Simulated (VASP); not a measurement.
Crystal: HfTi.

```
Hf Ti
1.0
     3.08615    0.00000    0.00000
    -1.54307    2.67268    0.00000
     0.00000    0.00000    4.82926
Hf Ti
1 1
Direct
  0.66667 0.33333 0.50000
  0.33333 0.66667 0.00000
```

```yaml
Program: VASP 6.6.1
Task: relaxation of cell and atoms
Functional: LDA
Potentials_or_basis: VASP PAW LDA potentials, release 64 (Hf_pv, Ti_sv)
Cutoff: 600 eV
k_mesh: 11 × 11 × 6
Occupations: fermi-dirac, width 0.1 eV
Spin: no spin polarisation
```

At the start: pressure -7.4 GPa; volume 19.92 Å³/atom.

Question: How do energy, volume and symmetry change on relaxing?

Answer: Over 4 steps the energy falls by 31.4 meV/atom and the volume is 18.59 Å³/atom (-6.6 %); space group P-6m2 (No. 187, to 0.1 Å) before and after.

The path:
```
step  energy change (eV)  largest force (eV/Å)  pressure (GPa)  volume (Å³)
   1              0.0000                0.0000           -7.39        39.83
   2              0.0028                0.0000            9.09        34.77
   3             -0.0629                0.0000           -0.14        37.24
   4             -0.0629                0.0000            0.03        37.19
```

Final structure:
```
Hf Ti
1.0
     3.01739    0.00000    0.00000
    -1.50869    2.61314    0.00000
     0.00000    0.00000    4.71660
Hf Ti
1 1
Direct
  0.66667 0.33333 0.50000
  0.33333 0.66667 0.00000
```

Timing: the LDA cell relaxation behind this (2 atoms in its input) took 74 s on one MPI rank of Intel Xeon 6975P-C (Granite Rapids). Launch command: `mpirun -np 1 vasp_std > vasp.out`. The host was shared with other jobs.
